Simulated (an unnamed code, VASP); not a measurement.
# H23C11 (amorphous polyisobutylene at 580 K): VASP beside the unnamed code

Aim: how closely do two programs agree when they are given the same cell, functional and k mesh? Of the first pair: The structure shown is the start of the unnamed-code relaxation below; VASP solves that cell, so the two are compared at the walk's first step.

Main program and level: unnamed code; plane waves, with VASP 6.6.1 beside it; LDA.

**1. Set-up**

The cell holds 136 atoms: 44 C and 92 H. Its edges and angles: a = 9.720 Å, b = 10.370 Å, c = 10.016 Å, α = 94.5°, β = 85.7°, γ = 90.9°. As first built, before any earlier steps moved the atoms or strained the cell (in the runner's words): 2 polyisobutylene chains of 5 units placed at random, at 0.728 g/cm^3; overlaps pushed apart, then 20 ps at 800 K with MMFF94 bonds, angles, torsions, charges and radii (Halgren, J. Comput. Chem. 17, 490 (1996)) in harmonic and 12-6 forms; charges of ions scaled by 0.8. Snapshot after 30 ps at 580 K and fixed volume.

**2. The unnamed code: relaxation, LDA**

The unnamed code runs on its default PAW (the set named soft_2) files.

The two programs are compared at the cell with which this relaxation starts, whose forces are those of its first step.

The input, input.yaml:

```yaml
crystal:
  lattice:
    - [9.71247, -0.07181, 0.37065]
    - [-0.07181, 10.36172, -0.39988]
    - [0.37065, -0.39988, 10.00153]
  atoms:
    - { symbol: C, position: [0.78473, 0.54948, 0.50297] }
    - { symbol: C, position: [0.86449, 0.49689, 0.60563] }
    - { symbol: C, position: [0.80077, 0.38607, 0.67636] }
    - { symbol: C, position: [0.9007, 0.35323, 0.77309] }
    - { symbol: C, position: [0.78589, 0.27508, 0.57536] }
    - { symbol: C, position: [0.66245, 0.42938, 0.73983] }
    - { symbol: C, position: [0.58116, 0.36121, 0.84859] }
    - { symbol: C, position: [0.57728, 0.21862, 0.81961] }
    - { symbol: C, position: [0.64413, 0.39222, 0.97853] }
    - { symbol: C, position: [0.43966, 0.42018, 0.85392] }
    - { symbol: C, position: [0.30867, 0.3685, 0.92246] }
    - { symbol: C, position: [0.20596, 0.47174, 0.91226] }
    - { symbol: C, position: [0.26089, 0.24986, 0.8438] }
    - { symbol: C, position: [0.33054, 0.34648, 0.06574] }
    - { symbol: C, position: [0.21469, 0.32625, 0.17133] }
    - { symbol: C, position: [0.14431, 0.44953, 0.21917] }
    - { symbol: C, position: [0.10859, 0.233, 0.12147] }
    - { symbol: C, position: [0.27268, 0.26472, 0.28645] }
    - { symbol: C, position: [0.35768, 0.33535, 0.38898] }
    - { symbol: C, position: [0.41826, 0.23389, 0.46302] }
    - { symbol: C, position: [0.27144, 0.41828, 0.48946] }
    - { symbol: C, position: [0.47275, 0.41455, 0.33181] }
    - { symbol: H, position: [0.76393, 0.47688, 0.42351] }
    - { symbol: H, position: [0.84095, 0.62722, 0.4571] }
    - { symbol: H, position: [0.68682, 0.58835, 0.54482] }
    - { symbol: H, position: [0.88563, 0.57293, 0.68248] }
    - { symbol: H, position: [0.96487, 0.46593, 0.56035] }
    - { symbol: H, position: [0.00042, 0.33345, 0.72039] }
    - { symbol: H, position: [0.87055, 0.26882, 0.82508] }
    - { symbol: H, position: [0.91476, 0.43311, 0.8471] }
[... 100 atom lines left out ...]
    - { symbol: H, position: [0.42044, 0.67262, 0.43746] }
    - { symbol: H, position: [0.42758, 0.83534, 0.40133] }
    - { symbol: H, position: [0.56538, 0.76755, 0.47156] }
    - { symbol: H, position: [0.4068, 0.73854, 0.80512] }
    - { symbol: H, position: [0.56051, 0.72609, 0.70218] }
    - { symbol: H, position: [0.42413, 0.61788, 0.67381] }
kpoints:
  mp_grid: { grid: [1, 1, 1] }
hamiltonian:
  xc: lda
scf:
  occupations: { method: fixed }
output:
  forces: true
  eigenvalues: true
  stress: true
relax:
  f_tol: 0.05
  max_steps: 70
```

Command:

```console
> dft run input.yaml --threads 4 --pin off --max-ram 8192MiB --backend cpu --events-out ev --progress --plain --runs-dir out
```

Numbers of over 12 decimals in the logs are rounded to 6 here.

Log:

```text
Warning: output.stress: scf.convergence.dr2_threshold = 1e-7 eV (the SCF's general default) is looser than the 1.08e-8 eV advised for a printed stress (1e-10 eV for each atom of the cell: 136, of which 108 are counted). What an SCF threshold leaves in a stress goes as its square root, and in the free energy as the threshold itself, and one threshold admits the most on a small cell: [figures from the program's tests c [...]
Engine: dft, x86_64-unknown-linux-gnu
Pseudopotentials: kind: paw
Pseudopotential: C, paw, valence charge 4, recommended cutoff 420 eV (normal), C.paw
Pseudopotential: H, paw, valence charge 1, recommended cutoff 420 eV (normal), H.paw
Functional definition: SPW92
  exchange = slater_x
  correlation = pw_c
Crystal: 136 atoms, lattice volume = 1003.526 Å³
Basis set: ecut = 420 eV, 19621 PW (Γ)
Bands: 270, of which v1, the nominal top of the filled ones, is band 134 counted from 1 (133 counted from 0)
Symmetry: 1 space group operations
Space group: P1 (ITA 1), of the structure as read, at distance tolerance 1.0e-4 Å
k-points: 1
Non-local potential: C, projectors of the file, l = 0: 2, l = 1: 2, l = 2: 1
Non-local potential: H, projectors of the file, l = 0: 2, l = 1: 1
PAW form: soft (Blöchl's): semilocal exchange-correlation on the pseudo side does not see the compensation charge
PAW frozen core: C, regenerated for the run's functional, and the local potential with it (the file was generated under x = pbe(κ = 0.804, μ = 0.219515), c = pbe(β = 0.066725))
PAW one-centre angular grid: C, 110 points (default); XC on 64 Gauss nodes
PAW one-centre angular grid: H, 110 points (default); XC on 64 Gauss nodes
Initial density: superposition of atomic densities (neutral atoms: chi_scale 0, normalization atom), corrected by the library's trained network
Initial wavefunctions: pseudopotential atomic-orbital guess
Functional: x = slater, c = lda
SCF iter   1: F=—  HF=-12144.383615 eV  |F-HF|=—  |Δ(HF+E_count)|=         —  Δρ=1.02e-2  dr2=6.87e-1  ethr=1.77e-3  ⟨swp⟩=4.0  Hψ=919  notcnv=0  defer=133
preconditioner: auto → Resta (q_TF=auto, 2.189 Å⁻¹)  ε∞=2.4  [insulator: Δε(μ)=5.055 eV  Ē_g=16.091 eV  n_scr=180 (ndim 8)  ℏωp=19.2 eV  f_vac=0.150  ε∞_Penn≈2.4]
SCF iter   2: F=—  HF=-12144.201873 eV  |F-HF|=—  |Δ(HF+E_count)|=   1.82e-1  Δρ=4.68e-3  dr2=1.31e-1  ethr=2.56e-4  ⟨swp⟩=3.0  Hψ=418  notcnv=0  defer=134
SCF iter   3: F=—  HF=-12144.165439 eV  |F-HF|=—  |Δ(HF+E_count)|=   3.64e-2  Δρ=8.95e-4  dr2=7.29e-3  ethr=4.91e-5  ⟨swp⟩=3.0  Hψ=274  notcnv=0  defer=134
SCF iter   4: F=—  HF=-12144.165634 eV  |F-HF|=—  |Δ(HF+E_count)|=   1.95e-4  Δρ=1.94e-4  dr2=4.11e-4  ethr=2.72e-6  ⟨swp⟩=2.0  Hψ=371  notcnv=0  defer=134
SCF iter   5: F=—  HF=-12144.165979 eV  |F-HF|=—  |Δ(HF+E_count)|=   3.45e-4  Δρ=5.41e-5  dr2=4.79e-5  ethr=1.53e-7  ⟨swp⟩=2.0  Hψ=240  notcnv=0  defer=134
SCF iter   6: F=-12144.166031 eV  HF=-12144.166027 eV  |F-HF|=4.21e-6  |Δ(HF+E_count)|=   4.79e-5  Δρ=1.79e-5  dr2=6.28e-6  ethr=1.79e-8  ⟨swp⟩=15.0  Hψ=1866  notcnv=0
SCF 1 converged in 6 iterations: F = -12144.166031 eV  dr2 = 6.28e-6
  greatest PAW one-centre occupation: 0.666 electrons in one spin orbital (limit 2), on the C atom at site 80 (counted from 0), in its partial waves of l = 0
relax step   1: F+E_penalty+E_count = -12144.16603107 eV  Δ(F+E_penalty+E_count) = +0.000e0 eV  max|allowed force component| = 7.517e-1 eV/Å  Δτ_max = 0.0000 Å  (6 SCF iters, dr2 threshold 6.25e-5 eV, accepted)
Initial density: handed on by an earlier stage of this run
Initial wavefunctions: those handed on with the density
iter 1 solved again at ethr=7.96e-4 eV; its pass at ethr=3.10e-3 eV (dr2=2.13e0 eV) is discarded
SCF iter   1: F=—  HF=-12145.996606 eV  |F-HF|=—  |Δ(HF+E_count)|=         —  Δρ=1.75e-2  dr2=2.14e0  ethr=7.96e-4  ⟨swp⟩=1.0  Hψ=944  notcnv=0  defer=132
preconditioner: auto → Resta (q_TF=auto, 2.189 Å⁻¹)  ε∞=2.5  [insulator: Δε(μ)=4.920 eV  Ē_g=15.784 eV  n_scr=180 (ndim 8)  ℏωp=19.2 eV  f_vac=0.128  ε∞_Penn≈2.5]
[...]
- { symbol: H, position: [0.922072, 0.437505, 0.843692] }
    - { symbol: H, position: [0.890996, 0.246778, 0.516566] }
    - { symbol: H, position: [0.745491, 0.188463, 0.613208] }
    - { symbol: H, position: [0.721526, 0.298839, 0.490987] }
    - { symbol: H, position: [0.597632, 0.437207, 0.652756] }
    - { symbol: H, position: [0.676616, 0.533544, 0.777761] }
    - { symbol: H, position: [0.532604, 0.185925, 0.723765] }
    - { symbol: H, position: [0.519829, 0.169962, 0.899671] }
    - { symbol: H, position: [0.684507, 0.175389, 0.811365] }
    - { symbol: H, position: [0.589537, 0.346602, 0.062058] }
    - { symbol: H, position: [0.754032, 0.363491, 0.976601] }
    - { symbol: H, position: [0.643763, 0.499654, 0.00675829] }
    - { symbol: H, position: [0.412760, 0.425707, 0.747018] }
    - { symbol: H, position: [0.449733, 0.522432, 0.892133] }
    - { symbol: H, position: [0.095844, 0.444037, 0.949036] }
    - { symbol: H, position: [0.196856, 0.497740, 0.808604] }
    - { symbol: H, position: [0.229193, 0.562125, 0.973973] }
    - { symbol: H, position: [0.146651, 0.224640, 0.868177] }
    - { symbol: H, position: [0.316138, 0.160584, 0.854957] }
    - { symbol: H, position: [0.265268, 0.262447, 0.732993] }
    - { symbol: H, position: [0.396042, 0.259171, 0.064544] }
    - { symbol: H, position: [0.387836, 0.426684, 0.107232] }
    - { symbol: H, position: [0.062901, 0.431122, 0.312280] }
    - { symbol: H, position: [0.205222, 0.525074, 0.248995] }
[...]
- { symbol: C, position: [0.727186, 1.001703, 0.404319] }
    - { symbol: C, position: [0.807015, 0.947196, 0.278934] }
    - { symbol: C, position: [0.744826, 0.976772, 0.149727] }
    - { symbol: C, position: [0.715917, 0.120678, 0.151955] }
    - { symbol: C, position: [0.607653, 0.906171, 0.136661] }
    - { symbol: C, position: [0.844970, 0.948769, 0.026194] }
    - { symbol: C, position: [0.912335, 0.818197, 0.984654] }
    - { symbol: C, position: [0.021345, 0.787979, 0.078559] }
    - { symbol: C, position: [0.812172, 0.704019, 0.983029] }
    - { symbol: C, position: [0.993470, 0.826504, 0.847268] }
    - { symbol: C, position: [0.931278, 0.880029, 0.726305] }
    - { symbol: C, position: [0.940412, 0.026405, 0.732257] }
    - { symbol: C, position: [0.781561, 0.837998, 0.719847] }
    - { symbol: C, position: [0.998118, 0.821279, 0.591317] }
    - { symbol: C, position: [0.145883, 0.843398, 0.533260] }
    - { symbol: C, position: [0.151549, 0.764320, 0.398585] }
    - { symbol: C, position: [0.173458, 0.983010, 0.504042] }
    - { symbol: C, position: [0.243976, 0.790856, 0.627160] }
    - { symbol: C, position: [0.400602, 0.806017, 0.611525] }
    - { symbol: C, position: [0.444966, 0.942989, 0.654129] }
    - { symbol: C, position: [0.463782, 0.765700, 0.471853] }
    - { symbol: C, position: [0.454209, 0.716426, 0.707873] }
[...]
- { symbol: H, position: [0.413583, 0.013741, 0.586354] }
    - { symbol: H, position: [0.557922, 0.950607, 0.656327] }
    - { symbol: H, position: [0.427970, 0.668239, 0.437003] }
    - { symbol: H, position: [0.438513, 0.833168, 0.397677] }
    - { symbol: H, position: [0.577352, 0.763132, 0.471414] }
    - { symbol: H, position: [0.408328, 0.739326, 0.811122] }
    - { symbol: H, position: [0.567158, 0.723031, 0.709340] }
    - { symbol: H, position: [0.427089, 0.615028, 0.678654] }
```

Run time: 14 s. Hardware: 4 threads of Intel Xeon 6975P-C (Granite Rapids), shared host; peak memory 1.2 GiB.

**3. VASP: single point, LDA, start cell, pair 1**

The same cell, functional (in two slightly different forms) and mesh now go to VASP, with its own data sets.

Lines of VASP's logs that name or quote its potential files are left out.

The input, INCAR:

```
SYSTEM = H23C11
PREC = Accurate
ENCUT = 520
EDIFF = 1E-06
NELM = 120
ISMEAR = 0
SIGMA = 0.01
LREAL = Auto
ALGO = Normal
GGA = CA
NBANDS = 229
LORBIT = 11
LWAVE = .FALSE.
LCHARG = .FALSE.
ISIF = 2
LASPH = .TRUE.
GGA_COMPAT = .FALSE.
EFERMI = MIDGAP
```

The input, POSCAR:

```
H23C11
1.0
    9.7124700000     -0.0718100000      0.3706500000
   -0.0718100000     10.3617200000     -0.3998800000
    0.3706500000     -0.3998800000     10.0015300000
C H
44 92
Direct
    0.7847264939      0.5494820156      0.5029698450
    0.8644869206      0.4968924151      0.6056348640
    0.8007674034      0.3860717784      0.6763643107
    0.9006996724      0.3532254585      0.7730920632
    0.7858861079      0.2750808409      0.5753630335
    0.6624488524      0.4293799626      0.7398331848
    0.5811608554      0.3612111454      0.8485935494
    0.5772796008      0.2186220136      0.8196099883
    0.6441279223      0.3922176314      0.9785296822
    0.4396584582      0.4201846513      0.8539157540
    0.3086703091      0.3685044975      0.9224637559
    0.2059565199      0.4717445147      0.9122607653
    0.2608900666      0.2498575704      0.8438023125
    0.3305351582      0.3464796688      0.0657436846
    0.2146852136      0.3262517264      0.1713326327
    0.1443138754      0.4495302125      0.2191732868
    0.1085931274      0.2329992443      0.1214735841
    0.2726839768      0.2647175303      0.2864546654
    0.3576747212      0.3353527490      0.3889833577
    0.4182641046      0.2338885394      0.4630189340
    0.2714364364      0.4182816504      0.4894605677
    0.4727512137      0.4145483486      0.3318136681
    0.7358754450      0.9985064367      0.3991219864
    0.8132426886      0.9472411339      0.2744534468
    0.7513859332      0.9773639111      0.1485799757
    0.7243865719      0.1186869867      0.1520034104
    0.6163982926      0.9091063383      0.1371455583
    0.8477841703      0.9494794834      0.0259107010
    0.9130145284      0.8213948477      0.9832946096
    0.0215667946      0.7909419453      0.0731976140
[... 100 atom lines left out ...]
    0.4204448398      0.6726221213      0.4374560946
    0.4275772774      0.8353429565      0.4013341382
    0.5653796024      0.7675530035      0.4715649651
    0.4067983070      0.7385418861      0.8051216501
    0.5605141384      0.7260897856      0.7021819880
    0.4241269890      0.6178801854      0.6738144324
```

The input, KPOINTS:

```
Automatic mesh
0
Gamma
1 1 1
0 0 0
```

PAW data sets: C and H (LDA family, release 64).

Command:

```console
> export OMP_NUM_THREADS=3
> mpirun -np 1 vasp_gam
```

Log:

```text
[banner, memory and clock lines left out]
running    1 mpi-ranks, on    1 nodes
[...]
Offloading initialized ...    1 GPUs detected
[...]
LDA part: xc-table for (Slater(with rela. corr.)+CA(PZ))
 , standard interpolation
 POSCAR, INCAR and KPOINTS ok, starting setup
[...]
entering main loop
       N       E                     dE             d eps       ncg     rms          rms(c)
DAV:   1     0.141624413694E+04    0.14162E+04   -0.13656E+05   466   0.109E+03
DAV:   2    -0.700152103787E+03   -0.21164E+04   -0.19884E+04   567   0.254E+02
DAV:   3    -0.871116675230E+03   -0.17096E+03   -0.16949E+03   596   0.714E+01
DAV:   4    -0.875135180737E+03   -0.40185E+01   -0.40091E+01   588   0.126E+01
[...]
DAV:  17    -0.781707318651E+03   -0.46428E-06   -0.15561E-05   612   0.126E-02    0.686E-03
DAV:  18    -0.781707319511E+03   -0.86030E-06   -0.11141E-05   572   0.820E-03    0.374E-03
DAV:  19    -0.781707319352E+03    0.15898E-06   -0.21314E-06   468   0.340E-03
   1 F= -.78170732E+03 E0= -.78170732E+03  d E =0.000000E+00
```

Hardware: 1 × NVIDIA H100 80GB HBM3 (shared with other runs) with 1 MPI rank × 3 threads of AMD EPYC 7R13 (Zen 3), shared host.

From OUTCAR (step 3):

```text
  FREE ENERGIE OF THE ION-ELECTRON SYSTEM (eV)
  ---------------------------------------------------
  free  energy   TOTEN  =      -781.7073193520 eV

  energy  without entropy=     -781.7073193520  energy(sigma->0) =     -781.70731935
```

The run ends at a pressure of 7.98 GPa, with forces up to 0.82 eV/Å.

(Part 1 of 2 ends here.)

[Lines on the potential files, build, host, timing and source positions are cut from VASP's logs without a mark.]

[Logs are printed without paths, hosts, clocks, repeated set-up lines and the standing remarks that a program may print on its own settings, such as how far it seeks lower states.]

[Hosts, paths, dates, database ids (printed as entryN), source tags and the programs' standing remarks are cut or masked in the printed files.]

[VASP runs that did not converge can be left out without a line of their own.]

[The MMFF94 radii named for the starting cell were scaled by 0.96; in molecules described by MMFF94, hydrogen bound to N, O or S took a small fixed 12-6 site in their place.]
